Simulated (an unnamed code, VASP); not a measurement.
# Cross-check of TlBr between VASP and the unnamed code

Aim: how closely do two programs agree when they are given the same cell, functional and k mesh? The cell is taken from a series of VASP runs on this material, whose earlier steps may have relaxed, scaled or displaced it; both programs get it as it stands. Other levels of theory on this material are compared in a session of their own.

Method: plane waves, with VASP 6.6.1 beside it; single point at PBE, in the unnamed code.

### Step 1. Starting point

It takes space group Pm-3m (No. 221, cubic). The conventional cell has a = 3.980 Å, b = 3.980 Å, c = 3.980 Å, α = 90.00°, β = 90.00°, γ = 90.00°. Nearest to Tl lie 8 Br at 3.45 Å. Nearest to Br lie 8 Tl at 3.45 Å. Farther neighbours and most contacts between anions are not listed.

### Step 2. The unnamed code: single point, PBE

The unnamed code runs on its default PAW (the set named soft_2) files.

With cell and atoms fixed, the geometry can't cause a difference; cores, projectors, grids and the points listed under the comparison can.

Contents of input.yaml:

```yaml
crystal:
  lattice:
    - [3.98, 0.0, 0.0]
    - [0.0, 3.98, 0.0]
    - [0.0, 0.0, 3.98]
  atoms:
    - { symbol: Tl, position: [0.0, 0.0, 0.0] }
    - { symbol: Br, position: [0.5, 0.5, 0.5] }
hamiltonian:
  xc: pbe
  pseudopotentials: { kind: paw }
kpoints:
  mp_grid: { grid: [8, 8, 8] }
scf:
  occupations: { method: gaussian, width: 0.02 }
  n_extra_bands: 4
output:
  forces: true
  stress: true
  eigenvalues: true
```

Run with:

```bash
$ dft run input.yaml --threads 2 --pin off --max-ram 4608MiB --backend cpu --events-out ev --progress --plain --runs-dir out
```

Numbers of over 12 decimals in the logs are rounded to 6 here.

The log of the run:

```text
scf.n_extra_bands = 4 over 10 filled bands (N_el = 20.0): the run solves 14 bands
Engine: dft, aarch64-unknown-linux-gnu
Pseudopotentials: kind: paw
Pseudopotential: Tl, paw, valence charge 13, recommended cutoff 420 eV (normal), Tl.paw
Pseudopotential: Br, paw, valence charge 7, recommended cutoff 420 eV (normal), Br.paw
Functional definition: PBE
  parameter kappa = 0.804
  parameter beta = 0.066725
  exchange = pbe_x(kappa = kappa, mu = beta*pi^2/3)
  correlation = pbe_c(beta = beta)
Crystal: 2 atoms, lattice volume = 63.045 Å³
Basis set: ecut = 420 eV, 1237 PW (Γ), exchange–correlation on 54×54×54 points (8 copies of the dense FFT grid, shifted against one another)
Bands: 14, of which v1, the nominal top of the filled ones, is band 10 counted from 1 (9 counted from 0)
Symmetry: 48 space group operations
Space group: Pm-3m (ITA 221), of the structure as read, at distance tolerance 4.0e-5 Å
k-points: 35 of 512
Non-local potential: Tl, projectors of the file, l = 0: 2, l = 1: 2, l = 2: 2, l = 3: 1
Non-local potential: Br, projectors of the file, l = 0: 2, l = 1: 2, l = 2: 2
PAW form: soft (Blöchl's): semilocal exchange-correlation on the pseudo side does not see the compensation charge
PAW one-centre angular grid: Tl, 590 points (default); XC on 64 Gauss nodes
PAW one-centre angular grid: Br, 110 points (default); XC on 64 Gauss nodes
Initial density: superposition of atomic densities (neutral atoms: chi_scale 0, normalization atom), corrected by the library's trained network
Initial wavefunctions: pseudopotential atomic-orbital guess
Functional: x = pbe(κ = 0.804, μ = 0.219515), c = pbe(β = 0.066725)
SCF iter   1: F=—  HF=-14228.994759 eV  |F-HF|=—  |Δ(HF+E_count)|=         —  Δρ=5.38e-4  dr2=2.78e-4  ethr=1.77e-3  ⟨swp⟩=6.6  Hψ=2837  notcnv=0
preconditioner: auto → Resta (q_TF=auto, 2.253 Å⁻¹)  ε∞=3.6  [insulator: Δε(μ)=1.850 eV  Ē_g=13.037 eV  σ=0.020 eV  W_gap=1.00  n_scr=18 (ndim 8)  ℏωp=20.9 eV  f_vac=0.000  D(μ)=0.00/eV (n_scr^D=0)  ε∞_Penn≈3.6]
SCF iter   2: F=—  HF=-14228.994105 eV  |F-HF|=—  |Δ(HF+E_count)|=   6.54e-4  Δρ=6.51e-4  dr2=5.73e-4  ethr=1.39e-6  ⟨swp⟩=3.1  Hψ=1492  notcnv=0
SCF iter   3: F=—  HF=-14228.994026 eV  |F-HF|=—  |Δ(HF+E_count)|=   7.92e-5  Δρ=4.64e-4  dr2=2.98e-4  ethr=1.39e-6  ⟨swp⟩=1.0  Hψ=490  notcnv=0
SCF iter   4: F=—  HF=-14228.993969 eV  |F-HF|=—  |Δ(HF+E_count)|=   5.68e-5  Δρ=3.68e-4  dr2=1.78e-4  ethr=1.39e-6  ⟨swp⟩=1.0  Hψ=490  notcnv=0
SCF iter   5: F=—  HF=-14228.993961 eV  |F-HF|=—  |Δ(HF+E_count)|=   7.35e-6  Δρ=5.76e-5  dr2=2.30e-6  ethr=8.90e-7  ⟨swp⟩=2.0  Hψ=778  notcnv=0
SCF iter   6: F=—  HF=-14228.993960 eV  |F-HF|=—  |Δ(HF+E_count)|=   1.12e-6  Δρ=7.32e-5  dr2=7.35e-6  ethr=1.15e-8  ⟨swp⟩=2.0  Hψ=840  notcnv=0
SCF iter   7: F=—  HF=-14228.993960 eV  |F-HF|=—  |Δ(HF+E_count)|=   2.53e-7  Δρ=6.73e-5  dr2=6.18e-6  ethr=1.15e-8  ⟨swp⟩=1.0  Hψ=490  notcnv=0
SCF iter   8: F=—  HF=-14228.993959 eV  |F-HF|=—  |Δ(HF+E_count)|=   7.69e-7  Δρ=5.20e-5  dr2=3.69e-6  ethr=1.15e-8  ⟨swp⟩=1.0  Hψ=490  notcnv=0
SCF iter   9: F=—  HF=-14228.993958 eV  |F-HF|=—  |Δ(HF+E_count)|=   8.58e-7  Δρ=2.50e-5  dr2=8.52e-7  ethr=1.15e-8  ⟨swp⟩=2.0  Hψ=586  notcnv=0
SCF iter  10: F=-14228.993958 eV  HF=-14228.993958 eV  |F-HF|=1.33e-10  |Δ(HF+E_count)|=   2.52e-7  Δρ=5.69e-7  dr2=1.43e-10  ethr=5.00e-10  ⟨swp⟩=3.1  Hψ=1984  notcnv=0
SCF 1 converged in 10 iterations: F = -14228.993958 eV  dr2 = 1.43e-10
  greatest PAW one-centre occupation: 0.967 electrons in one spin orbital (limit 2), on the Tl atom at site 0 (counted from 0), in its partial waves of l = 2
SCF converged after 10 iterations
Free energy (F): -14228.993958 eV
Harris-Foulkes:  -14228.993958 eV  (|F-HF|=1.33e-10)
Internal energy: -14228.993958 eV  (E = F + TS)
E sigma→0 (E₀):  -14228.993958 eV
Fermi energy:    6.083267 eV
--- Per-component energies (eV) ---
  E_band       = -41.558604
  E_kinetic    = 464.728908
  E_local      = -1221.567080  (includes V_loc(G=0)·N_el)
  E_nonlocal   = 388.123942
  E_hartree    = 426.822676
  E_xc         = -495.611843
  E_vxc        = -245.783796  (∫ρ·V_xc dr)
  E_paw        = -12408.539964  (= ΣΔE_a)
  E_vpaw       = -280.705867  (= ΣTr[D̂ρ^β])
  E_aug_tail   = 0.000033  (compensation charges beyond the density's cutoff)
  E_ewald      = -1382.950630
  E_smearing   = -0.000000  (= −TS)
  E_closure    = -0.000000  (closes the sum)
  Σ components = -14228.993958   (vs F -14228.993958, Δ=0.00e0)
--- Forces (eV/Å), atoms counted from 1 ---
  atom   1  Tl    -0.00000000     0.00000000     0.00000000
  atom   2  Br     0.00000000    -0.00000000    -0.00000000
  max |Σ_I F_I| component: 1.77e-30 eV/Å
--- Stress (GPa, compression-positive) ---
        1.228893      -0.000000       0.000000
       -0.000000       1.228893       0.000000
        0.000000      -0.000000       1.228893
  P = ⅓ Tr σ = 1.2289 GPa (12.289 kbar)
--- Band table (eV; the first three rows and the last of 35) ---
  k-point 0: bands = [... 6 lower, 0.5103, 3.8466, 3.8466, 3.8466, 12.1626, 12.1626, 12.3811, 12.3811]
  k-point 1: bands = [... 6 lower, 0.3747, 3.9131, 3.9131, 3.9332, 10.9158, 12.1624, 12.1624, 12.2598]
  k-point 2: bands = [... 6 lower, 0.0542, 4.0822, 4.0822, 4.2319, 9.2341, 11.6403, 11.6403, 12.5383]
  k-point 34: bands = [... 6 lower, 2.4097, 3.2295, 3.2295, 3.2295, 7.2950, 7.2950, 7.2950, 17.9620]
```

It took 2.9 s on 2 threads of Arm Neoverse N1, shared host; peak memory 0.31 GiB; 3.9 s of CPU time.

The column dr2 measures how far the density is from self-consistency, as an energy; F and HF (Harris–Foulkes) agree once it is small.

The run ends at a pressure of 1.23 GPa.

### Step 3. VASP: single point, PBE

The same cell, functional, mesh and smearing now go to VASP, with its own data sets and cutoff.

Lines of VASP's logs that name or quote its potential files are left out.

Contents of INCAR:

```
SYSTEM = TlBr
PREC = Accurate
ENCUT = 400
EDIFF = 1E-08
NELM = 100
ISMEAR = 0
SIGMA = 0.02
LREAL = .FALSE.
ALGO = Normal
GGA = PE
NBANDS = 16
LORBIT = 11
LWAVE = .FALSE.
LCHARG = .FALSE.
KPAR = 4
```

Contents of POSCAR:

```
TlBr
1.0
    3.9800000000      0.0000000000      0.0000000000
    0.0000000000      3.9800000000      0.0000000000
    0.0000000000      0.0000000000      3.9800000000
Tl Br
1 1
Direct
    0.0000000000      0.0000000000      0.0000000000
    0.5000000000      0.5000000000      0.5000000000
```

Contents of KPOINTS:

```
Automatic mesh
0
Gamma
8 8 8
0 0 0
```

Contents of KPOINTS_OPT:

```
points round the band edges
26
Reciprocal
  0.5000000000   0.0000000000   0.0000000000 1
  0.5000000000   0.0000000000   0.0000000000 1
  0.4949325066   0.0000000000   0.0000000000 1
  0.5050674934   0.0000000000   0.0000000000 1
  0.5000000000  -0.0050674934   0.0000000000 1
  0.5000000000   0.0050674934   0.0000000000 1
  0.5000000000   0.0000000000  -0.0050674934 1
  0.5000000000   0.0000000000   0.0050674934 1
  0.4809968998   0.0000000000   0.0000000000 1
  0.5190031002   0.0000000000   0.0000000000 1
  0.5000000000  -0.0190031002   0.0000000000 1
  0.5000000000   0.0190031002   0.0000000000 1
  0.5000000000   0.0000000000  -0.0190031002 1
  0.5000000000   0.0000000000   0.0190031002 1
  0.4949325066   0.0000000000   0.0000000000 1
  0.5050674934   0.0000000000   0.0000000000 1
  0.5000000000  -0.0050674934   0.0000000000 1
  0.5000000000   0.0050674934   0.0000000000 1
  0.5000000000   0.0000000000  -0.0050674934 1
  0.5000000000   0.0000000000   0.0050674934 1
  0.4809968998   0.0000000000   0.0000000000 1
  0.5190031002   0.0000000000   0.0000000000 1
  0.5000000000  -0.0190031002   0.0000000000 1
  0.5000000000   0.0190031002   0.0000000000 1
  0.5000000000   0.0000000000  -0.0190031002 1
  0.5000000000   0.0000000000   0.0190031002 1
```

Potentials, in the order of the species: Tl_d and Br (PBE family, release 64).

Run with:

```bash
$ mpirun -np 4 vasp_std
```

The log of the run:

```text
[banner, memory and clock lines left out]
running    4 mpi-ranks, on    1 nodes
 distrk:  each k-point on    1 cores,    4 groups
 distr:  one band on    1 cores,    1 groups

 POSCAR found type information on POSCAR TlBr
 POSCAR found :  2 types and       2 ions
 LDA part: xc-table for (Slater+PW92), standard interpolation
 POSCAR, INCAR and KPOINTS ok, starting setup
 FFT: planning ... GRIDC
 FFT: planning ... GRID_SOFT
 FFT: planning ... GRID
 WAVECAR not read
 entering main loop
       N       E                     dE             d eps       ncg     rms          rms(c)
DAV:   1     0.790715511606E+02    0.79072E+02   -0.85582E+03  1176   0.874E+02
DAV:   2    -0.315262528337E+01   -0.82224E+02   -0.80154E+02  1464   0.199E+02
DAV:   3    -0.578622140495E+01   -0.26336E+01   -0.26306E+01  1312   0.326E+01
DAV:   4    -0.579889568522E+01   -0.12674E-01   -0.12674E-01  1440   0.277E+00
DAV:   5    -0.579903360260E+01   -0.13792E-03   -0.13792E-03  1344   0.267E-01    0.279E+00
DAV:   6    -0.555708778050E+01    0.24195E+00   -0.38718E-01  1216   0.317E+00    0.163E+00
DAV:   7    -0.553197845236E+01    0.25109E-01   -0.12233E-01  1248   0.158E+00    0.868E-01
DAV:   8    -0.553268753723E+01   -0.70908E-03   -0.16482E-02  1280   0.851E-01    0.165E-01
DAV:   9    -0.553242279284E+01    0.26474E-03   -0.12543E-03  1296   0.197E-01    0.729E-02
DAV:  10    -0.553254980231E+01   -0.12701E-03   -0.27826E-04  1264   0.884E-02    0.213E-02
DAV:  11    -0.553254914539E+01    0.65692E-06   -0.29105E-05  1336   0.368E-02    0.627E-03
DAV:  12    -0.553254952246E+01   -0.37706E-06   -0.30833E-06  1336   0.883E-03    0.245E-03
DAV:  13    -0.553254955520E+01   -0.32742E-07   -0.20316E-07  1320   0.263E-03    0.903E-04
DAV:  14    -0.553254958768E+01   -0.32481E-07   -0.29458E-08  1360   0.967E-04    0.200E-04
DAV:  15    -0.553254960078E+01   -0.13096E-07   -0.10818E-09   720   0.167E-04    0.120E-04
DAV:  16    -0.553254960500E+01   -0.42226E-08   -0.18037E-10   688   0.859E-05
   1 F= -.55325496E+01 E0= -.55325496E+01  d E =-.195077E-26
 Start KPOINTS_OPT (optional k-point list driver)
k-point batch [1-26\26]
       N       E                     dE             ncg
DAV:   1     0.245906206987E+03   -0.11104E+05      888
DAV:   2    -0.200486152483E+04   -0.22508E+04     1008
DAV:   3    -0.207739977723E+04   -0.72538E+02     1136
DAV:   4    -0.207769940016E+04   -0.29962E+00     1128
DAV:   5    -0.207770256083E+04   -0.31607E-02     1184
DAV:   6    -0.207770262816E+04   -0.67321E-04     1152
DAV:   7    -0.207770262991E+04   -0.17537E-05     1216
DAV:   8    -0.207770262996E+04   -0.47996E-07     1208
DAV:   9    -0.207770262996E+04   -0.22283E-08     1040
```

Parts of OUTCAR (step 3):

```text
ion  position               nearest neighbor table
   1  0.000  0.000  0.000-   2 3.45   2 3.45   2 3.45   2 3.45   2 3.45   2 3.45   2 3.45   2 3.45

  LATTYP: Found a simple cubic cell.
 ALAT       =     3.9800000000

 Subroutine GETGRP returns: Found 48 space group operations
 (whereof 48 operations were pure point group operations)

The static configuration has the point symmetry O_h .

 Found     35 irreducible k-points:

   k-points           NKPTS =     35   k-points in BZ     NKDIM =     35   number of bands    NBANDS=     16

   dimension x,y,z NGX =    28 NGY =   28 NGZ =   28
   dimension x,y,z NGXF=    56 NGYF=   56 NGZF=   56

   ENCUT  =  400.0 eV  29.40 Ry    5.42 a.u.   6.49  6.49  6.49*2*pi/ulx,y,z

   NELECT =      20.0000    total number of electrons

 k-points in reciprocal lattice and weights: Automatic mesh
   0.00000000  0.00000000  0.00000000       0.002
   0.12500000  0.00000000  0.00000000       0.012
   0.25000000  0.00000000  0.00000000       0.012
   0.37500000  0.00000000  0.00000000       0.012
   0.50000000  0.00000000  0.00000000       0.006
   0.12500000  0.12500000  0.00000000       0.023
   0.25000000  0.12500000  0.00000000       0.047
   0.37500000  0.12500000  0.00000000       0.047
   0.50000000  0.12500000  0.00000000       0.023
[...]
0.50000000  0.50000000  0.37500000       0.012
   0.50000000  0.50000000  0.50000000       0.002

 average (electrostatic) potential at core
       1 -85.8348       2 -61.9374

 E-fermi :   2.5261

 k-point     1 :       0.0000    0.0000    0.0000
  band No.  band energies     occupation
    ...
      6      -7.5446      2.00000
      7      -2.2663      2.00000
      8       1.0795      2.00000
      9       1.0795      2.00000
     10       1.0795      2.00000
     11       9.3976      0.00000
     12       9.3976      0.00000
     13       9.6120      0.00000
     14       9.6120      0.00000
     15       9.6120      0.00000
    ...

 k-point     2 :       0.1250    0.0000    0.0000
  band No.  band energies     occupation
    ...
      6      -7.5438      2.00000
      7      -2.4012      2.00000
      8       1.1461      2.00000
      9       1.1461      2.00000
     10       1.1654      2.00000
     11       8.1474      0.00000
     12       9.3933      0.00000
     13       9.3933      0.00000
     14       9.4945      0.00000
     15      10.4815      0.00000
    ...

 k-point     3 :       0.2500    0.0000    0.0000
  band No.  band energies     occupation
    ...
      6      -7.5419      2.00000
      7      -2.7204      2.00000
      8       1.3152      2.00000
      9       1.3152      2.00000
     10       1.4623      2.00000
     11       6.4648      0.00000
     12       8.8713      0.00000
     13       8.8713      0.00000
     14       9.7719      0.00000
     15      11.9487      0.00000
    ...

  Total        0.4525500      0.4525500      0.4525500      0.0000000      0.0000000     -0.0000000
  in kB       11.5007960     11.5007960     11.5007960      0.0000000      0.0000000     -0.0000000
  external PRESSURE =      11.5007960 kB  Pullay stress =       0.0000000 kB

  energy-cutoff  :      400.00
  volume of cell :       63.04
      direct lattice vectors                 reciprocal lattice vectors
     3.980000000  0.000000000  0.000000000     0.251256281  0.000000000  0.000000000
     0.000000000  3.980000000  0.000000000     0.000000000  0.251256281  0.000000000
     0.000000000  0.000000000  3.980000000     0.000000000  0.000000000  0.251256281

 POSITION                                       TOTAL-FORCE (eV/Angst)
 -----------------------------------------------------------------------------------
      0.00000      0.00000      0.00000         0.000000      0.000000      0.000000
      1.99000      1.99000      1.99000         0.000000      0.000000      0.000000
 -----------------------------------------------------------------------------------
    total drift:                               -0.000000      0.000000      0.000000

  FREE ENERGIE OF THE ION-ELECTRON SYSTEM (eV)
  ---------------------------------------------------
  free  energy   TOTEN  =        -5.5325496050 eV

  energy  without entropy=       -5.5325496050  energy(sigma->0) =       -5.53254960

 total charge
# of ion       s       p       d       tot
------------------------------------------
    1        1.311   0.131   9.666  11.107
    2        1.615   3.228   0.007   4.850
--------------------------------------------------
tot          2.925   3.359   9.673  15.957

[... 3 further parts left out ...]
```

The run ends at a pressure of 1.15 GPa.

### Step 4. Differences

Known differences besides the potentials themselves: the cutoff is 420 eV in the unnamed code and 400 eV in VASP; VASP leaves aspherical gradient terms in its spheres out (LASPH is not set), the unnamed code keeps them. Total energies have different zeros and are not compared.

Compared:

```csv
quantity,unnamed code,VASP,difference
pressure (GPa),1.23,1.15,+0.08
gap on the k mesh (eV),1.856,1.862,-0.006
```

A gap on the mesh is an upper bound, since the band edges may lie between its points; neither run holds spin-orbit coupling, which can move the band edges of a compound of Tl. The unnamed code's pressure holds a Pulay correction of 0.02 GPa; VASP's holds none.

### Step 5. Summary of results

```yaml
difference_in_gap_on_the_k_mesh_single_point_pbe: -0.0061 eV
```

**Reading.** The difference in gap on the k mesh is -0.0061 eV (single point, PBE), within the 0.08 eV picked in this series as the mark of a large difference. 8 further runs of this series are not shown here. How closely two codes agree says nothing of how well the functional describes the real material.

[Lines on the potential files, build, host, timing and source positions are cut from VASP's logs without a mark.]

[Logs are printed without paths, hosts, clocks, repeated set-up lines and the standing remarks that a program may print on its own settings, such as how far it seeks lower states.]

[Hosts, paths, dates, database ids (printed as entryN), source tags and the programs' standing remarks are cut or masked in the printed files.]
